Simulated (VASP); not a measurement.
# Ru9CO in VASP: single point with LDA

Aim: the single point of Ru9CO with LDA.

All numbers are computed with VASP 6.6.1; they aren't measurements. Logs are shortened: lines on timing, memory, paths and dates and some standing lists are left out, and cuts for length are marked.

## 1. The cell of the first run

The cell holds a slab with vacuum, 11 atoms: a = 4.631 Å, b = 4.631 Å, c = 24.376 Å, α = 90.00°, β = 90.00°, γ = 120.00°.

## 2. Single point, LDA

INCAR

```
SYSTEM = Ru9CO
PREC = Accurate
ENCUT = 520
EDIFF = 1E-6
ISMEAR = 0
SIGMA = 0.1
LREAL = .FALSE.
LASPH = .TRUE.
NELM = 60
ALGO = Normal
ISIF = 2
LWAVE = .FALSE.
LCHARG = .TRUE.
LDIPOL = .TRUE.
IDIPOL = 3
DIPOL = 0.5 0.5 0.463
GGA = CA
LELF = .TRUE.
LVHAR = .TRUE.
LVACPOTAV = .TRUE.
NBANDS = 79
```

KPOINTS

```
regular mesh
0
G
  6 6 1
  0 0 0
```

POSCAR

```
Ru9CO
1.0
    4.6313056940      0.0000000000      0.0000000000
   -2.3156528470      4.0108283837      0.0000000000
    0.0000000000      0.0000000000     24.3764228674
Ru C O
9 1 1
Direct
    0.3333333333      0.3333333333      0.3486975938
    0.6666666667      0.0000000000      0.3486975938
    0.0000000000      0.6666666667      0.3486975938
    0.6666666667      0.6676269699      0.4325462625
    0.0001727512      0.3344053492      0.4313905871
    0.3331605821      0.0008992646      0.4313905871
    0.3335316488      0.3395134699      0.5174359601
    0.6666666667      0.0043814286      0.5169981948
   -0.0001983154      0.6726484878      0.5174359601
    0.6666666667      0.6454616630      0.5763382874
    0.6666666667      0.6796000784      0.6241607188
```

Potentials or basis: VASP PAW LDA potentials, release 64 (Ru_pv, C, O).

Launch:

```
cat potpaw_LDA.64/Ru_pv/POTCAR potpaw_LDA.64/C/POTCAR potpaw_LDA.64/O/POTCAR > POTCAR
mpirun -np 1 vasp_std > vasp.out
```

OUTCAR:

```text
SYSTEM = Ru9CO
   PREC = Accurate
   ENCUT = 520
   EDIFF = 1E-6
   ISMEAR = 0
   LREAL = .FALSE.
   LASPH = .TRUE.
   NELM = 60
   ISIF = 2
   GGA = CA

 ion  position               nearest neighbor table
   1  0.333  0.333  0.349-   6 2.54   5 2.54   4 2.56   2 2.67   3 2.67   3 2.67   3 2.67   2 2.67
                             2 2.67
   2  0.667  0.000  0.349-   5 2.54   6 2.54   4 2.56   3 2.67   1 2.67   1 2.67   3 2.67   1 2.67
                             3 2.67
   3  0.000  0.667  0.349-   5 2.54   6 2.54   4 2.56   2 2.67   1 2.67   2 2.67   1 2.67   1 2.67
                             2 2.67
   4  0.667  0.668  0.433-   2 2.56   3 2.56   1 2.56   9 2.57   7 2.57   8 2.58   6 2.67   5 2.67
                             5 2.67   6 2.67   6 2.67   5 2.67
   5  0.000  0.334  0.431-   3 2.54   1 2.54   2 2.54   8 2.59   7 2.60   9 2.62   6 2.67   6 2.67
                             4 2.67   4 2.67   4 2.67   6 2.68
   6  0.333  0.001  0.431-   1 2.54   3 2.54   2 2.54   8 2.59   9 2.60   7 2.62   5 2.67   5 2.67
                             4 2.67   4 2.67   4 2.67   5 2.68
   7  0.334  0.340  0.517-  10 2.06   4 2.57   5 2.60   6 2.62   8 2.67   9 2.67   9 2.67   9 2.67
                             8 2.67   8 2.68
   8  0.667  0.004  0.517-  10 2.20   4 2.58   5 2.59   6 2.59   9 2.67   7 2.67   7 2.67   9 2.67
                             7 2.68   9 2.68
   9  1.000  0.673  0.517-  10 2.06   4 2.57   6 2.60   5 2.62   8 2.67   7 2.67   7 2.67   7 2.67
                             8 2.67   8 2.68
  10  0.667  0.645  0.576-  11 1.18   9 2.06   7 2.06   8 2.20
  11  0.667  0.680  0.624-  10 1.18

  LATTYP: Found a hexagonal cell.
 ALAT       =     4.6313056940
 C/A-ratio  =     5.2634018305

  Lattice vectors:

 A1 = (   4.6313056940,   0.0000000000,   0.0000000000)
 A2 = (  -2.3156528470,   4.0108283837,   0.0000000000)
 A3 = (   0.0000000000,   0.0000000000,  24.3764228674)

Analysis of symmetry for initial positions (statically):
=====================================================================
 Subroutine PRICEL returns:
 Original cell was already a primitive cell.

 Routine SETGRP: Setting up the symmetry group for a
 hexagonal supercell.

 Subroutine GETGRP returns: Found  2 space group operations
 (whereof  1 operations were pure point group operations)
 out of a pool of 24 trial point group operations.

The static configuration has the point symmetry C_1 .
 The point group associated with its full space group is C_1h.

Analysis of symmetry for dynamics (positions and initial velocities):
=====================================================================
 Subroutine PRICEL returns:
 Original cell was already a primitive cell.

 Routine SETGRP: Setting up the symmetry group for a
 hexagonal supercell.

 Subroutine GETGRP returns: Found  2 space group operations
 (whereof  1 operations were pure point group operations)
 out of a pool of 24 trial point group operations.

The dynamic configuration has the point symmetry C_1 .
 The point group associated with its full space group is C_1h.

 Subroutine INISYM returns: Found  2 space group operations
 (whereof  1 operations are pure point group operations),
 and found     1 'primitive' translations

----------------------------------------------------------------------------------------

                                     Primitive cell

  volume of cell :     452.8011

  direct lattice vectors                    reciprocal lattice vectors
     4.631305694  0.000000000  0.000000000     0.215921830  0.124662527  0.000000000
    -2.315652847  4.010828384  0.000000000     0.000000000  0.249325053  0.000000000
     0.000000000  0.000000000 24.376422867     0.000000000  0.000000000  0.041023246

  length of vectors
     4.631305694  4.631305694 24.376422867     0.249325053  0.249325053  0.041023246

  position of ions in fractional coordinates (direct lattice)
     0.333333333  0.333333333  0.348697594
     0.666666667  0.000000000  0.348697594
     1.000000000  0.666666667  0.348697594
     0.666666667  0.667626970  0.432546262
     0.000172751  0.334405349  0.431390587
     0.333160582  0.000899265  0.431390587
     0.333531649  0.339513470  0.517435960
     0.666666667  0.004381429  0.516998195
     0.999801685  0.672648488  0.517435960
     0.666666667  0.645461663  0.576338287
[... 34 lines left out ...]
  Shift w.r.t. Gamma in fractional coordinates (k-lattice)
     0.000000000  0.000000000  0.000000000

 Subroutine IBZKPT returns following result:
 ===========================================

 Found     13 irreducible k-points:

 Following reciprocal coordinates:
            Coordinates               Weight
  0.000000  0.000000  0.000000      1.000000
  0.166667  0.000000  0.000000      2.000000
  0.000000  0.166667  0.000000      4.000000
  0.333333  0.000000  0.000000      2.000000
  0.000000  0.333333  0.000000      4.000000
  0.500000  0.000000  0.000000      1.000000
  0.000000  0.500000  0.000000      2.000000
  0.166667  0.166667  0.000000      4.000000
 -0.166667  0.333333  0.000000      2.000000
  0.333333  0.166667  0.000000      4.000000
 -0.166667  0.500000  0.000000      4.000000
  0.500000  0.333333  0.000000      4.000000
  0.333333  0.333333  0.000000      2.000000
   k-points           NKPTS =     13   k-points in BZ     NKDIM =     13   number of bands    NBANDS=     79
   number of dos      NEDOS =    301   number of ions     NIONS =     11
   total plane-waves  NPLWV = 248832
   dimension x,y,z NGX =    36 NGY =   36 NGZ =  192
   dimension x,y,z NGXF=    72 NGYF=   72 NGZF=  384
   ions per type =               9   1   1
   NGX,Y,Z   is equivalent  to a cutoff of  12.92, 12.92, 13.09 a.u.
   NGXF,Y,Z  is equivalent  to a cutoff of  25.85, 25.85, 26.19 a.u.
 SYSTEM =  Ru9CO
   PREC   = accura    normal or accurate (medium, high low for compatibility)
   ISTART =      0    job   : 0-new  1-cont  2-samecut
   ICHARG =      2    charge: 1-file 2-atom 10-const
   ISPIN  =      1    spin polarized calculation?
   LNONCOLLINEAR =      F non collinear calculations
   LSORBIT =      F    spin-orbit coupling
   LASPH  =      T    aspherical Exc in radial PAW
   ENCUT  =  520.0 eV  38.22 Ry    6.18 a.u.   8.61  8.61 45.32*2*pi/ulx,y,z
   NELM   =     60;   NELMIN=  2; NELMDL= -5     # of ELM steps
   EDIFF  = 0.1E-05   stopping-criterion for ELM
   LREAL  =      F    real-space projection
   EDIFFG = 0.1E-04   stopping-criterion for IOM
   NSW    =      0    number of steps for IOM
   IBRION =     -1    ionic relax: 0-MD 1-quasi-New 2-CG
   NFREE  =      0    steps in history (QN), initial steepest desc. (CG)
   ISIF   =      2    stress and relaxation
   ISYM   =      2    0-nonsym 1-usesym 2-fastsym
   POTIM  = 0.5000    time-step for ionic-motion
   TEBEG  =    0.0;   TEEND  =   0.0 temperature during run
   PSTRESS=    0.0 pullay stress
   NELECT =     136.0000    total number of electrons
   NUPDOWN=      -1.0000    fix difference up-down
   EMIN   =  10.00;   EMAX   =-10.00  energy-range for DOS
   EFERMI =   0.00;   METHOD = LEGACY
   ISMEAR =     0;   SIGMA  =   0.10  broadening in eV -4-tet -1-fermi 0-gaus
   EFERMI_NEDOS =   21; number of points for ismear=-14 and -15
   IALGO  =     38    algorithm
   IMIX   =      4    mixing-type and parameters
     AMIX     =   0.40;   BMIX     =  1.00
     AMIX_MAG =   1.60;   BMIX_MAG =  1.00
  volume/ion in A,a.u.               =      41.16       277.79
  Fermi-wavevector in a.u.,A,eV,Ry     =   1.096357  2.071814 16.354183  1.201999
  Thomas-Fermi vector in A             =   2.232697
   LORBIT       =      0    0 simple, 1 ext, 2 COOP (PROOUT), +10 PAW based schemes
   GGA     = CA    functional components
   LHFCALC =     F    Hartree Fock is set to
   AEXX    =    0.0000 exact exchange contribution
   IVDW    =     0    specifies the selected vdW correction
   LEPSILON=     F    determine dielectric tensor
   LRPA    =     F    only Hartree local field effects (RPA)
 non-spin polarized calculation
 Gauss-broadening in eV      SIGMA  =   0.10
  energy-cutoff  :      520.00
  volume of cell :      452.80
 maximum number of plane-waves:     12223
 NGX is ok and might be reduce to    36
   NGX = 17   NGY = 17   NGZ = 91

 dipolmoment           0.000000      0.000000     -0.744484 electrons x Angstroem

 number of electron     135.9999985 magnetization

 dipolmoment           0.000000      0.000000      0.125621 electrons x Angstroem

 Free energy of the ion-electron system (eV)
  ---------------------------------------------------
  ext. energy  EPLUGINS =         0.00000000
  ---------------------------------------------------
  free energy    TOTEN  =      -107.05419985 eV

  energy without entropy =     -107.00722658  energy(sigma->0) =     -107.03071322

 E-fermi :  -0.5335     XC(G=0):  -5.0506

 val. band max:       -0.5353539967   @ k =   0.3333   0.3333   0.0000
 cond. band min:      -0.4955193360   @ k =   0.3333   0.3333   0.0000
 fundamental gap:      0.0398346607
 Fermi energy:        -0.5335412277

 k-point     1 :       0.0000    0.0000    0.0000
  band No.  band energies     occupation
      1     -44.1941      2.00000
      2     -44.0927      2.00000
      3     -44.0836      2.00000
      4     -43.9823      2.00000
      5     -43.9795      2.00000
      6     -43.9679      2.00000
[... 1055 lines left out ...]
     78       0.4609      0.00000
     79       0.4720      0.00000

------------------------ aborting loop because EDIFF is reached ----------------------------------------

  FORCE on cell =-STRESS in cart. coord.  units (eV):
  Direction    XX          YY          ZZ          XY          YZ          ZX
  --------------------------------------------------------------------------------------
  -------------------------------------------------------------------------------------
  Total       -6.2578455     -6.1394489      1.6700321     -0.1025344      0.1339609     -0.0773424
  in kB      -22.1425643    -21.7236336      5.9091893     -0.3628046      0.4740032     -0.2736658
  external PRESSURE =     -12.6523362 kB  Pullay stress =       0.0000000 kB

 VOLUME and BASIS-vectors are now :
 -----------------------------------------------------------------------------
  energy-cutoff  :      520.00
  volume of cell :      452.80
      direct lattice vectors                 reciprocal lattice vectors
     4.631305694  0.000000000  0.000000000     0.215921830  0.124662527  0.000000000
    -2.315652847  4.010828384  0.000000000     0.000000000  0.249325053  0.000000000
     0.000000000  0.000000000 24.376422867     0.000000000  0.000000000  0.041023246

 POSITION                                       TOTAL-FORCE (eV/Angst)
 -----------------------------------------------------------------------------------
      0.77188      1.33694      8.50000        -0.121917     -0.050106     -0.053947
      3.08754      0.00000      8.50000         0.020218     -0.035019     -0.111155
     -1.54377      2.67389      8.50000         0.104352      0.080531     -0.053947
      1.54154      2.67774     10.54393         0.000034     -0.000058      0.010711
     -0.77357      1.34124     10.51576        -0.003161      0.002329      0.021751
      1.54089      0.00361     10.51576        -0.000437      0.003902      0.021751
      0.75849      1.36173     12.61324        -0.018742     -0.038637      0.027093
      3.07739      0.01757     12.60257        -0.016318      0.028264      0.036207
      3.07277      2.69788     12.61324         0.042832     -0.003087      0.027093
      1.59287      2.58884     14.04907         0.048964     -0.084808     -0.716478
      1.51382      2.72576     15.21481        -0.055823      0.096688      0.790920
 -----------------------------------------------------------------------------------
    total drift:                               -0.000710      0.001229      0.003713

  FREE ENERGIE OF THE ION-ELECTRON SYSTEM (eV)
  ---------------------------------------------------
  free  energy   TOTEN  =      -107.0541998541 eV

  energy  without entropy=     -107.0072265790  energy(sigma->0) =     -107.03071322

 vacuum level on the upper side and lower side of the slab         6.120         4.896
```

Wall time 9.6 min (1 thread of AMD EPYC 9R45 (Zen 5), shared host); peak memory 0.6 GiB.

What came out:

- Free energy: -107.0542 eV
- Largest force: 0.799 eV/Å
- Band gap on the k mesh: zero (bands 68 and 69 overlap by 0.34 eV)

Forces in eV/Å, atoms in the order of the input:
```
Ru  -0.122 -0.050 -0.054
Ru   0.020 -0.035 -0.111
Ru   0.104  0.081 -0.054
Ru   0.000  0.000  0.011
Ru  -0.003  0.002  0.022
Ru   0.000  0.004  0.022
Ru  -0.019 -0.039  0.027
Ru  -0.016  0.028  0.036
Ru   0.043 -0.003  0.027
C    0.049 -0.085 -0.716
O   -0.056  0.097  0.791
```

Levels at points of the mesh, in eV from the Fermi level:
```
           k point  band 65  band 66  band 67  band 68  band 69  band 70  band 71  band 72
(0.00, 0.00, 0.00)    -1.05    -0.87    -0.79    -0.03     0.19     0.47     0.49     0.58
(0.50, 0.00, 0.00)    -0.50    -0.35    -0.08     0.30     0.37     0.40     0.41     0.60
(0.00, 0.50, 0.00)    -0.55    -0.28    -0.06     0.25     0.33     0.38     0.41     0.62
```

The gap in the log of VASP goes by the Fermi energy; the results here count the filled bands.